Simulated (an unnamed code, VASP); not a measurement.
**One calculation of BaAlSiH, two programs**

File INCAR:

```
PREC = Accurate ; ENCUT = 520
EDIFF = 1E-6 ; ISMEAR = 0
SIGMA = 0.05 ; LREAL = False
LASPH = True ; NELM = 100
ALGO = Normal ; ISIF = 2
LWAVE = False ; LCHARG = False
GGA = CA ; NBANDS = 17
```

File KPOINTS:

```
Automatic mesh
0
Gamma
  9 9 6
```

Contents of POSCAR:

```
BaAlSiH
1.0
    3.8466269243      0.0000000000      0.0000000000
   -1.9233134622      3.3312766354      0.0000000000
    0.0000000000      0.0000000000      5.2625520000
Ba Al Si H
1 1 1 1
Direct
    1.0000000000      0.0000000000      0.0004360000
    0.6666666667      0.3333333333      0.4652480000
    0.3333333333      0.6666666667      0.5423070000
    0.6666666667      0.3333333333      0.1349100000
```

Input for the unnamed code:

```yaml
crystal:
  lattice:
    - [3.8466269243, 0.0, 0.0]
    - [-1.9233134622, 3.3312766354, 0.0]
    - [0.0, 0.0, 5.262552]
  atoms:
    - { symbol: Ba, position: [1.0, 0.0, 0.000436] }
    - { symbol: Al, position: [0.6666666667, 0.3333333333, 0.465248] }
    - { symbol: Si, position: [0.3333333333, 0.6666666667, 0.542307] }
    - { symbol: H, position: [0.6666666667, 0.3333333333, 0.13491] }
basis:
  ecutwfc: 420
kpoints:
  mp_grid: { grid: [9, 9, 6] }
hamiltonian:
  xc: lda
scf:
  occupations: { method: gaussian, width: 0.05 }
output:
  forces: true
  stress: true
  eigenvalues: true
```

Change from the starting cell: strain -0.1125 x Voigt [1, 1, 0, 0, 0, 0], atoms carried along.

Alike in both runs: task single point; functional LDA; k mesh 9 × 9 × 6; occupations gaussian, width 0.05 eV; no spin polarisation.

|  | VASP | unnamed code |
| --- | --- | --- |
| version | VASP 6.6.1 | unnamed code |
| potentials or method | VASP PAW LDA potentials, release 64 (Ba_sv, Al, Si, H) | scalar-relativistic, plane waves, PAW |
| plane-wave cutoff (eV) | 520 | 420 |
| valence electrons in the cell | 18 | 18 |

```tsv
	VASP	unnamed code	unnamed code less VASP
gap on the k mesh at the Fermi level (eV)	0.36	0.37	+0.016
least direct gap on the mesh (eV)	1.65	1.63	-0.015
pressure (GPa)	18.9	17.7	-1.14
largest component of the traceless stress (GPa)	14.42	14.21	-0.208
rms of the force components (eV/Å)	0.161	0.168	+0.0078
```

Atom by atom the forces differ by 0.016 eV/Å (rms over components).

Caveats: so large a pressure means that the cell lies far from this level's equilibrium, or that cutoff or potentials fall short (VASP); spin-orbit coupling is left out, which moves the levels of the heavy elements; an odd mesh through Γ misses points on the zone boundary, where band edges often lie.
